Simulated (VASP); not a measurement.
# RbVF3 (Pm-3m) in VASP: further runs

Runs on RbVF3. Level: r2SCAN+U. Tasks: single point.

All numbers are computed with VASP 6.6.1; they aren't measurements. Logs are shortened: lines on timing, memory, paths and dates and some standing lists are left out, and cuts for length are marked.

## (1) The cell of the first run

Symmetry: Pm-3m, No. 221, cubic system. The conventional cell has a = 4.182 Å, b = 4.182 Å, c = 4.182 Å, α = 90.00°, β = 90.00°, γ = 90.00°. Rb (site symmetry m-3m) has 12 F at 2.96 Å and 8 V at 3.62 Å within 3.9 Å. Within 2.8 Å of V (site symmetry m-3m) lie 6 F at 2.09 Å. Within 2.8 Å of F (site symmetry 4/mmm) lie 2 V at 2.09 Å.

## (2) Single point, r2SCAN+U, collinear spin, ferromagnetic start

The input, POSCAR:

```
RbVF3
1.0
    4.1819996800      0.0000000000      0.0000000000
    0.0000000000      4.1819996800      0.0000000000
    0.0000000000      0.0000000000      4.1819996800
Rb V F
1 1 3
Direct
    0.0000000000      0.0000000000      0.0000000000
    0.5000000000      0.5000000000      0.5000000000
    0.5000000000      0.5000000000      0.0000000000
    0.0000000000      0.5000000000      0.5000000000
    0.5000000000      0.0000000000      0.5000000000
```

The input, INCAR.step1:

```
SYSTEM = RbVF3
PREC = Accurate ; ENCUT = 520
ISMEAR = 0 ; SIGMA = 0.05
LREAL = .FALSE. ; LASPH = .TRUE.
NELM = 150 ; ISPIN = 2
MAGMOM = 0 2.52 0.03 0.03 0.03 ; LMAXMIX = 4
LDAU = .TRUE. ; LDAUTYPE = 2
LDAUL = -1 2 -1 ; LDAUU = 0 2 0
LDAUJ = 0 0 0 ; NBANDS = 34
GGA = PE ; ALGO = Normal
EDIFF = 1E-4 ; LWAVE = .TRUE.
LCHARG = .FALSE.
```

The input, INCAR.step2:

```
SYSTEM = RbVF3
PREC = Accurate ; ENCUT = 520
EDIFF = 1E-6 ; ISMEAR = 0
SIGMA = 0.05 ; LREAL = .FALSE.
LASPH = .TRUE. ; NELM = 150
ALGO = Normal ; ISIF = 2
LWAVE = .FALSE. ; LCHARG = .FALSE.
ISPIN = 2 ; MAGMOM = 0 2.52 0.03 0.03 0.03
LORBIT = 11 ; LMAXMIX = 4
LDAU = .TRUE. ; LDAUTYPE = 2
LDAUL = -1 2 -1 ; LDAUU = 0 2 0
LDAUJ = 0 0 0 ; LDAUPRINT = 1
METAGGA = R2SCAN ; LMIXTAU = .TRUE.
NBANDS = 34 ; ISTART = 1
```

The input, KPOINTS:

```
regular mesh
0
G
  5 5 5
  0 0 0
```

Potentials or basis: VASP PAW PBE potentials, release 64 (Rb_sv, V_sv, F).

Launch:

```bash
$ cat potpaw_PBE.64/Rb_sv/POTCAR potpaw_PBE.64/V_sv/POTCAR potpaw_PBE.64/F/POTCAR > POTCAR
$ cp INCAR.step1 INCAR
$ mpirun -np 1 vasp_std > vasp.out
$ cp INCAR.step2 INCAR
$ mpirun -np 1 vasp_std > vasp.out
```

OUTCAR:

```text
SYSTEM = RbVF3
   PREC = Accurate
   ENCUT = 520
   EDIFF = 1E-6
   ISMEAR = 0
   LREAL = .FALSE.
   LASPH = .TRUE.
   NELM = 150
   ISIF = 2
   ISPIN = 2
   LORBIT = 11
   METAGGA = R2SCAN
   ISTART = 1

 ion  position               nearest neighbor table
   1  0.000  0.000  0.000-   3 2.96   4 2.96   5 2.96   4 2.96   5 2.96   3 2.96   4 2.96   4 2.96
                             3 2.96   5 2.96   5 2.96   3 2.96   2 3.62   2 3.62   2 3.62   2 3.62
   2  0.500  0.500  0.500-   3 2.09   4 2.09   5 2.09   3 2.09   5 2.09   4 2.09   1 3.62   1 3.62
                             1 3.62   1 3.62   1 3.62   1 3.62   1 3.62   1 3.62
   3  0.500  0.500  0.000-   2 2.09   2 2.09   1 2.96   1 2.96   1 2.96   1 2.96
   4  0.000  0.500  0.500-   2 2.09   2 2.09   1 2.96   1 2.96   1 2.96   1 2.96
   5  0.500  0.000  0.500-   2 2.09   2 2.09   1 2.96   1 2.96   1 2.96   1 2.96

  LATTYP: Found a simple cubic cell.
 ALAT       =     4.1819996800

  Lattice vectors:

 A1 = (   4.1819996800,   0.0000000000,   0.0000000000)
 A2 = (   0.0000000000,   4.1819996800,   0.0000000000)
 A3 = (   0.0000000000,   0.0000000000,   4.1819996800)

Analysis of symmetry for initial positions (statically):
=====================================================================
 Subroutine PRICEL returns:
 Original cell was already a primitive cell.

 Routine SETGRP: Setting up the symmetry group for a
 simple cubic supercell.

 Subroutine GETGRP returns: Found 48 space group operations
 (whereof 48 operations were pure point group operations)
 out of a pool of 48 trial point group operations.

The static configuration has the point symmetry O_h .

Analysis of symmetry for dynamics (positions and initial velocities):
=====================================================================
 Subroutine PRICEL returns:
 Original cell was already a primitive cell.

 Routine SETGRP: Setting up the symmetry group for a
 simple cubic supercell.

 Subroutine GETGRP returns: Found 48 space group operations
 (whereof 48 operations were pure point group operations)
 out of a pool of 48 trial point group operations.

The dynamic configuration has the point symmetry O_h .

Analysis of structural, dynamic, and magnetic symmetry:
=====================================================================
 Subroutine PRICEL returns:
 Original cell was already a primitive cell.

 Routine SETGRP: Setting up the symmetry group for a
 simple cubic supercell.

 Subroutine GETGRP returns: Found 48 space group operations
 (whereof 48 operations were pure point group operations)
 out of a pool of 48 trial point group operations.

The overall configuration has the point symmetry O_h .

 Subroutine INISYM returns: Found 48 space group operations
 (whereof 48 operations are pure point group operations),
 and found     1 'primitive' translations

----------------------------------------------------------------------------------------

                                     Primitive cell

  volume of cell :      73.1395

  direct lattice vectors                    reciprocal lattice vectors
     4.181999680  0.000000000  0.000000000     0.239120057  0.000000000  0.000000000
     0.000000000  4.181999680  0.000000000     0.000000000  0.239120057  0.000000000
     0.000000000  0.000000000  4.181999680     0.000000000  0.000000000  0.239120057

  length of vectors
     4.181999680  4.181999680  4.181999680     0.239120057  0.239120057  0.239120057

  position of ions in fractional coordinates (direct lattice)
     0.000000000  0.000000000  0.000000000
     0.500000000  0.500000000  0.500000000
     0.500000000  0.500000000  0.000000000
     0.000000000  0.500000000  0.500000000
     0.500000000  0.000000000  0.500000000

  ion indices of the primitive-cell ions
   primitive index   ion index
                 1           1
[... 84 lines left out ...]
  Thomas-Fermi vector in A             =   2.497147
   LORBIT       =     11    0 simple, 1 ext, 2 COOP (PROOUT), +10 PAW based schemes
 LDA+U is selected, type is set to LDAUTYPE =  2
   angular momentum for each species LDAUL =    -1    2   -1
   U (eV)           for each species LDAUU =   0.0  2.0  0.0
   J (eV)           for each species LDAUJ =   0.0  0.0  0.0
   METAGGA = R2SCAN    functional components
   LHFCALC =     F    Hartree Fock is set to
   AEXX    =    0.0000 exact exchange contribution
   IVDW    =     0    specifies the selected vdW correction
   LEPSILON=     F    determine dielectric tensor
   LRPA    =     F    only Hartree local field effects (RPA)
 spin polarized calculation
 Gauss-broadening in eV      SIGMA  =   0.05
  energy-cutoff  :      520.00
  volume of cell :       73.14
 maximum number of plane-waves:      1975
 NGX is ok and might be reduce to    32
   NGX = 15   NGY = 15   NGZ = 15

atom =   2  type =  2  l = 2

 onsite density matrix

spin component  1

  0.9163 -0.0000 -0.0000 -0.0000  0.0000
 -0.0000  0.9163 -0.0000 -0.0000 -0.0000
 -0.0000 -0.0000  0.0849 -0.0000 -0.0000
 -0.0000 -0.0000 -0.0000  0.9163  0.0000
  0.0000 -0.0000 -0.0000  0.0000  0.0849

spin component  2

  0.0165  0.0000 -0.0000  0.0000  0.0000
  0.0000  0.0165  0.0000 -0.0000  0.0000
 -0.0000  0.0000  0.0748 -0.0000  0.0000
  0.0000 -0.0000 -0.0000  0.0165  0.0000
  0.0000  0.0000  0.0000  0.0000  0.0748

 occupancies and eigenvectors

  o =  0.0165  v =  0.0000  0.0000  0.0000  0.0000  0.0000  1.0000  0.0000  0.0000  0.0000  0.0000      0.0000  0.0000  0.0000  0.0000  0.0000  0.0000  0.0000  0.0000  0.0000  0.0000
  o =  0.0165  v =  0.0000  0.0000  0.0000  0.0000  0.0000  0.0000  0.7264  0.0000  0.6873  0.0000      0.0000  0.0000  0.0000  0.0000  0.0000  0.0000  0.0000  0.0000  0.0000  0.0000
  o =  0.0165  v =  0.0000  0.0000  0.0000  0.0000  0.0000  0.0000 -0.6873 -0.0000  0.7264  0.0000      0.0000  0.0000  0.0000  0.0000  0.0000  0.0000  0.0000  0.0000  0.0000  0.0000
  o =  0.0748  v =  0.0000  0.0000  0.0000  0.0000  0.0000  0.0000 -0.0000  0.0005  0.0000 -1.0000      0.0000  0.0000  0.0000  0.0000  0.0000  0.0000  0.0000  0.0000  0.0000  0.0000
  o =  0.0748  v =  0.0000  0.0000  0.0000  0.0000  0.0000  0.0000  0.0000 -1.0000  0.0000 -0.0005      0.0000  0.0000  0.0000  0.0000  0.0000  0.0000  0.0000  0.0000  0.0000  0.0000
  o =  0.0849  v =  0.0000 -0.0000 -0.0076 -0.0000 -1.0000  0.0000  0.0000  0.0000  0.0000  0.0000      0.0000  0.0000  0.0000  0.0000  0.0000  0.0000  0.0000  0.0000  0.0000  0.0000
  o =  0.0849  v =  0.0000  0.0000 -1.0000  0.0000  0.0076  0.0000  0.0000  0.0000  0.0000  0.0000      0.0000  0.0000  0.0000  0.0000  0.0000  0.0000  0.0000  0.0000  0.0000  0.0000
  o =  0.9163  v =  0.0000  0.1668  0.0000  0.9860 -0.0000  0.0000  0.0000  0.0000  0.0000  0.0000      0.0000  0.0000  0.0000  0.0000  0.0000  0.0000  0.0000  0.0000  0.0000  0.0000
  o =  0.9163  v =  1.0000  0.0000  0.0000  0.0000  0.0000  0.0000  0.0000  0.0000  0.0000  0.0000      0.0000  0.0000  0.0000  0.0000  0.0000  0.0000  0.0000  0.0000  0.0000  0.0000
  o =  0.9163  v =  0.0000 -0.9860 -0.0000  0.1668  0.0000  0.0000  0.0000  0.0000  0.0000  0.0000      0.0000  0.0000  0.0000  0.0000  0.0000  0.0000  0.0000  0.0000  0.0000  0.0000

 number of electron      42.9999987 magnetization       2.9999994

 Free energy of the ion-electron system (eV)
  ---------------------------------------------------
  ext. energy  EPLUGINS =         0.00000000
  ---------------------------------------------------
  free energy    TOTEN  =       -52.14952131 eV

  energy without entropy =      -52.14952131  energy(sigma->0) =      -52.14952131

 E-fermi :   3.7348     XC(G=0): -10.3906

 val. band max:        3.2830748647   @ k =   0.4000   0.4000   0.4000
 cond. band min:       6.1898481004   @ k =   0.0000   0.0000   0.0000
 fundamental gap:      2.9067732357
 Fermi energy:         3.7347521936

 spin component 1

 k-point     1 :       0.0000    0.0000    0.0000
  band No.  band energies     occupation
      1     -63.1278      1.00000
      2     -36.0344      1.00000
      3     -36.0342      1.00000
      4     -36.0340      1.00000
      5     -24.5459      1.00000
      6     -22.5160      1.00000
[... 349 lines left out ...]
     32      13.8534      0.00000
     33      14.9216      0.00000
 Fermi energy:         3.7347521936

 spin component 2

 k-point     1 :       0.0000    0.0000    0.0000
  band No.  band energies     occupation
      1     -59.9497      1.00000
      2     -32.7892      1.00000
      3     -32.7891      1.00000
      4     -32.7891      1.00000
      5     -24.5431      1.00000
      6     -22.4585      1.00000
[... 349 lines left out ...]
     32      15.0602      0.00000
     33      15.2003      0.00000
 [bands above 33 left out]

------------------------ aborting loop because EDIFF is reached ----------------------------------------

  FORCE on cell =-STRESS in cart. coord.  units (eV):
  Direction    XX          YY          ZZ          XY          YZ          ZX
  --------------------------------------------------------------------------------------
  -------------------------------------------------------------------------------------
  Total        0.6766768      0.6766768      0.6766768      0.0000000     -0.0000000      0.0000000
  in kB       14.8231282     14.8231282     14.8231282      0.0000000     -0.0000000      0.0000000
  external PRESSURE =      14.8231282 kB  Pullay stress =       0.0000000 kB

 VOLUME and BASIS-vectors are now :
 -----------------------------------------------------------------------------
  energy-cutoff  :      520.00
  volume of cell :       73.14
      direct lattice vectors                 reciprocal lattice vectors
     4.181999680  0.000000000  0.000000000     0.239120057  0.000000000  0.000000000
     0.000000000  4.181999680  0.000000000     0.000000000  0.239120057  0.000000000
     0.000000000  0.000000000  4.181999680     0.000000000  0.000000000  0.239120057

 POSITION                                       TOTAL-FORCE (eV/Angst)
 -----------------------------------------------------------------------------------
      0.00000      0.00000      0.00000         0.000000      0.000000      0.000000
      2.09100      2.09100      2.09100         0.000000      0.000000      0.000000
      2.09100      2.09100      0.00000         0.000000      0.000000      0.000000
      0.00000      2.09100      2.09100         0.000000      0.000000      0.000000
      2.09100      0.00000      2.09100         0.000000      0.000000      0.000000
 -----------------------------------------------------------------------------------
    total drift:                                0.000000     -0.000000     -0.000000

  FREE ENERGIE OF THE ION-ELECTRON SYSTEM (eV)
  ---------------------------------------------------
  free  energy   TOTEN  =       -52.1495213071 eV

  energy  without entropy=      -52.1495213071  energy(sigma->0) =      -52.14952131

 total charge

# of ion       s       p       d       tot
------------------------------------------
    1        1.940   5.417   0.023   7.381
    2        2.118   6.105   3.096  11.319
    3        1.734   4.412   0.000   6.147
    4        1.734   4.412   0.000   6.147
    5        1.734   4.412   0.000   6.147
--------------------------------------------------
tot          9.260  24.760   3.119  37.139

 magnetization (x)

# of ion       s       p       d       tot
------------------------------------------
    1       -0.000  -0.000   0.001   0.001
    2        0.013   0.011   2.710   2.735
    3        0.000   0.019   0.000   0.019
    4        0.000   0.019   0.000   0.019
    5        0.000   0.019   0.000   0.019
--------------------------------------------------
tot          0.014   0.067   2.711   2.792
```

It took 1.7 min on 1 thread of AMD EPYC 7R13 (Zen 3), shared host; peak memory 0.21 GiB.

What came out:

* Free energy: -52.1495 eV
* Pressure: 1.5 GPa
* Band gap on the k mesh: 2.91 eV (least direct gap 3.85 eV)
* Net moment: 3.00 μB per cell
* Site moments: Rb +0.00; V +2.73; F +0.02 μB
* Valence electrons inside the program's atomic spheres: Rb 7.38; V 11.32; F 6.15

Eigenvalues of the final occupation matrices:
```tsv
site	spin	trace	eigenvalues
site 2 d	1	2.92	0.08 0.08 0.92 0.92 0.92
site 2 d	2	0.20	0.02 0.02 0.02 0.07 0.07
```

Caveat: the PAW data sets were made with another functional, which shifts forces and pressure a little; an odd mesh through Γ misses points on the zone boundary, where band edges can lie.

## (3) Single point, r2SCAN+U, collinear spin, ferromagnetic start

POSCAR is that of step 2.

The input, INCAR.step1:

```
ALGO = Normal ; EDIFF = 1E-4
ENCUT = 520 ; GGA = PE
ISMEAR = 0 ; ISPIN = 2
LASPH = T ; LCHARG = F
LDAU = T ; LDAUJ = 0 0 0
LDAUL = -1 2 -1 ; LDAUTYPE = 2
LDAUU = 0 2 0 ; LMAXMIX = 4
LREAL = F ; LWAVE = T
MAGMOM = 0 2.56 0.03 0.03 0.03 ; NBANDS = 34
NELM = 150 ; PREC = Accurate
SIGMA = 0.05
```

The input, INCAR.step2:

```
ALGO = Normal ; EDIFF = 1E-6
ENCUT = 520 ; ISIF = 2
ISMEAR = 0 ; ISPIN = 2
ISTART = 1 ; LASPH = T
LCHARG = F ; LDAU = T
LDAUJ = 0 0 0 ; LDAUL = -1 2 -1
LDAUPRINT = 1 ; LDAUTYPE = 2
LDAUU = 0 2 0 ; LMAXMIX = 4
LMIXTAU = T ; LORBIT = 11
LREAL = F ; LWAVE = F
MAGMOM = 0 2.56 0.03 0.03 0.03 ; METAGGA = R2SCAN
NBANDS = 34 ; NELM = 150
PREC = Accurate ; SIGMA = 0.05
```

The input, KPOINTS:

```
k-points
0
Gamma
  5 5 5
```

Potentials or basis: VASP PAW PBE potentials, release 64 (Rb_sv, V_sv, F).

Launch:

```bash
$ cat potpaw_PBE.64/Rb_sv/POTCAR potpaw_PBE.64/V_sv/POTCAR potpaw_PBE.64/F/POTCAR > POTCAR
$ cp INCAR.step1 INCAR
$ mpirun -np 1 vasp_std > vasp.out
$ cp INCAR.step2 INCAR
$ mpirun -np 1 vasp_std > vasp.out
```

Wall time 99 s (1 thread of AMD EPYC 7R13 (Zen 3), shared host); peak memory 0.21 GiB.

The run converged. Its results:

```
Free energy                                           : -52.1495 eV
Pressure                                              : 1.5 GPa
Band gap on the k mesh                                : 2.91 eV (least direct gap 3.85 eV)
Net moment                                            : 3.00 μB per cell
Site moments                                          : Rb +0.00; V +2.73; F +0.02 μB
Valence electrons inside the program's atomic spheres : Rb 7.38; V 11.32; F 6.15
```

Levels at points of the mesh, in eV from the valence-band top:
Spin up:
```csv
k point,band 20,band 21,band 22,band 23,band 24,band 25,band 26,band 27
"(0.00, 0.00, 0.00)",-5.27,-1.01,-1.01,-1.00,2.91,3.58,3.58,5.56
```
Spin down:
```csv
k point,band 16,band 17,band 18,band 19,band 20,band 21,band 22,band 23,band 24,band 25
"(0.00, 0.00, 0.00)",-5.51,-5.51,-5.22,-5.22,-5.22,3.40,4.52,4.52,4.52,4.71
```

Eigenvalues of the final occupation matrices:
```csv
site,spin,trace,eigenvalues
site 2 d,1,2.92,0.08 0.08 0.92 0.92 0.92
site 2 d,2,0.20,0.02 0.02 0.02 0.07 0.07
```

Caveat: the PAW data sets were made with another functional, which shifts forces and pressure a little; an odd mesh through Γ misses points on the zone boundary, where band edges can lie.

## (4) Single point, r2SCAN+U, collinear spin, ferromagnetic start

POSCAR is that of step 3.

The input, INCAR.step1:

```
SYSTEM = RbVF3
PREC = Accurate
ENCUT = 520
ISMEAR = 0
SIGMA = 0.05
LREAL = .FALSE.
LASPH = .TRUE.
NELM = 150
ISPIN = 2
MAGMOM = 0 2.56 0.05 0.05 0.03
LMAXMIX = 4
LDAU = .TRUE.
LDAUTYPE = 2
LDAUL = -1 2 -1
LDAUU = 0 2 0
LDAUJ = 0 0 0
NBANDS = 34
GGA = PE
ALGO = Normal
EDIFF = 1E-4
LWAVE = .TRUE.
LCHARG = .FALSE.
```

The input, INCAR.step2:

```
SYSTEM = RbVF3
PREC = Accurate
ENCUT = 520
EDIFF = 1E-6
ISMEAR = 0
SIGMA = 0.05
LREAL = .FALSE.
LASPH = .TRUE.
NELM = 150
ALGO = Normal
ISIF = 2
LWAVE = .FALSE.
LCHARG = .FALSE.
ISPIN = 2
MAGMOM = 0 2.56 0.05 0.05 0.03
LORBIT = 11
LMAXMIX = 4
LDAU = .TRUE.
LDAUTYPE = 2
LDAUL = -1 2 -1
LDAUU = 0 2 0
LDAUJ = 0 0 0
LDAUPRINT = 1
METAGGA = R2SCAN
LMIXTAU = .TRUE.
NBANDS = 34
ISTART = 1
```

The input, KPOINTS:

```
Automatic mesh
0
G
  5 5 5
  0 0 0
```

Launch:

```bash
$ cat potpaw_PBE.64/Rb_sv/POTCAR potpaw_PBE.64/V_sv/POTCAR potpaw_PBE.64/F/POTCAR > POTCAR
$ cp INCAR.step1 INCAR
$ mpirun -np 1 vasp_std > vasp.out
$ cp INCAR.step2 INCAR
$ mpirun -np 1 vasp_std > vasp.out
```

Wall time 2.7 min (1 thread of AMD EPYC 7R13 (Zen 3), shared host); peak memory 0.23 GiB.

The run converged. Its results:

- Free energy: -52.1495 eV
- Pressure: 1.5 GPa
- Band gap on the k mesh: 2.91 eV (least direct gap 3.85 eV)
- Net moment: 3.00 μB per cell
- Site moments: Rb +0.00; V +2.73; F +0.02 μB
- Valence electrons inside the program's atomic spheres: Rb 7.38; V 11.32; F 6.15

Levels at points of the mesh, in eV from the valence-band top:
Spin up:
```tsv
k point	band 20	band 21	band 22	band 23	band 24	band 25	band 26	band 27
(0.00, 0.00, 0.00)	-5.27	-1.01	-1.01	-1.00	2.91	3.58	3.58	5.56
```
Spin down:
```tsv
k point	band 18	band 19	band 20	band 21	band 22	band 23
(0.00, 0.00, 0.00)	-5.22	-5.22	-5.22	3.40	4.52	4.52
```

Eigenvalues of the final occupation matrices:
```csv
site,spin,trace,eigenvalues
site 2 d,1,2.92,0.08 0.08 0.92 0.92 0.92
site 2 d,2,0.20,0.02 0.02 0.02 0.07 0.07
```

Caveat: the PAW data sets were made with another functional, which shifts forces and pressure a little; an odd mesh through Γ misses points on the zone boundary, where band edges can lie. The state reached can hang on the start; a lower one may exist.

## (5) Single point, r2SCAN+U, collinear spin, ferromagnetic start

POSCAR is that of step 4.

The input, INCAR.step1:

```
SYSTEM = RbVF3
PREC = Accurate ; ENCUT = 520
ISMEAR = 0 ; SIGMA = 0.05
LREAL = .FALSE. ; LASPH = .TRUE.
NELM = 150 ; ISPIN = 2
MAGMOM = 0 0.85 -0.01 0.04 -0.01 ; LMAXMIX = 4
LDAU = .TRUE. ; LDAUTYPE = 2
LDAUL = -1 2 -1 ; LDAUU = 0 2 0
LDAUJ = 0 0 0 ; NBANDS = 34
GGA = PE ; ALGO = Normal
EDIFF = 1E-4 ; LWAVE = .TRUE.
LCHARG = .FALSE.
```

The input, INCAR.step2:

```
SYSTEM = RbVF3
PREC = Accurate ; ENCUT = 520
EDIFF = 1E-6 ; ISMEAR = 0
SIGMA = 0.05 ; LREAL = .FALSE.
LASPH = .TRUE. ; NELM = 150
ALGO = Normal ; ISIF = 2
LWAVE = .FALSE. ; LCHARG = .FALSE.
ISPIN = 2 ; MAGMOM = 0 0.85 -0.01 0.04 -0.01
LORBIT = 11 ; LMAXMIX = 4
LDAU = .TRUE. ; LDAUTYPE = 2
LDAUL = -1 2 -1 ; LDAUU = 0 2 0
LDAUJ = 0 0 0 ; LDAUPRINT = 1
METAGGA = R2SCAN ; LMIXTAU = .TRUE.
NBANDS = 34 ; ISTART = 1
```

KPOINTS is that of step 4.

Launch:

```bash
$ cat potpaw_PBE.64/Rb_sv/POTCAR potpaw_PBE.64/V_sv/POTCAR potpaw_PBE.64/F/POTCAR > POTCAR
$ cp INCAR.step1 INCAR
$ mpirun -np 1 vasp_std > vasp.out
$ cp INCAR.step2 INCAR
$ mpirun -np 1 vasp_std > vasp.out
```

Wall time 2.8 min (1 thread of AMD EPYC 7R13 (Zen 3), shared host); peak memory 0.22 GiB.

The run converged. Its results:

```
Free energy                                           : -52.1495 eV
Pressure                                              : 1.5 GPa
Band gap on the k mesh                                : 2.91 eV (least direct gap 3.85 eV)
Net moment                                            : 3.00 μB per cell
Site moments                                          : Rb +0.00; V +2.73; F +0.02 μB
Valence electrons inside the program's atomic spheres : Rb 7.38; V 11.32; F 6.15
```

Levels at points of the mesh, in eV from the valence-band top:
Spin up:
```csv
k point,band 20,band 21,band 22,band 23,band 24,band 25,band 26,band 27
"(0.00, 0.00, 0.00)",-5.27,-1.01,-1.01,-1.00,2.91,3.58,3.58,5.56
```
Spin down:
| k point | band 16 | band 17 | band 18 | band 19 | band 20 | band 21 | band 22 | band 23 | band 24 | band 25 |
| --- | --- | --- | --- | --- | --- | --- | --- | --- | --- | --- |
| (0.00, 0.00, 0.00) | -5.51 | -5.51 | -5.22 | -5.22 | -5.22 | 3.40 | 4.52 | 4.52 | 4.52 | 4.71 |

Eigenvalues of the final occupation matrices:
| site | spin | trace | eigenvalues |
| --- | --- | --- | --- |
| site 2 d | 1 | 2.92 | 0.08 0.08 0.92 0.92 0.92 |
| site 2 d | 2 | 0.20 | 0.02 0.02 0.02 0.07 0.07 |

Caveat: the PAW data sets were made with another functional, which shifts forces and pressure a little; an odd mesh through Γ misses points on the zone boundary, where band edges can lie.
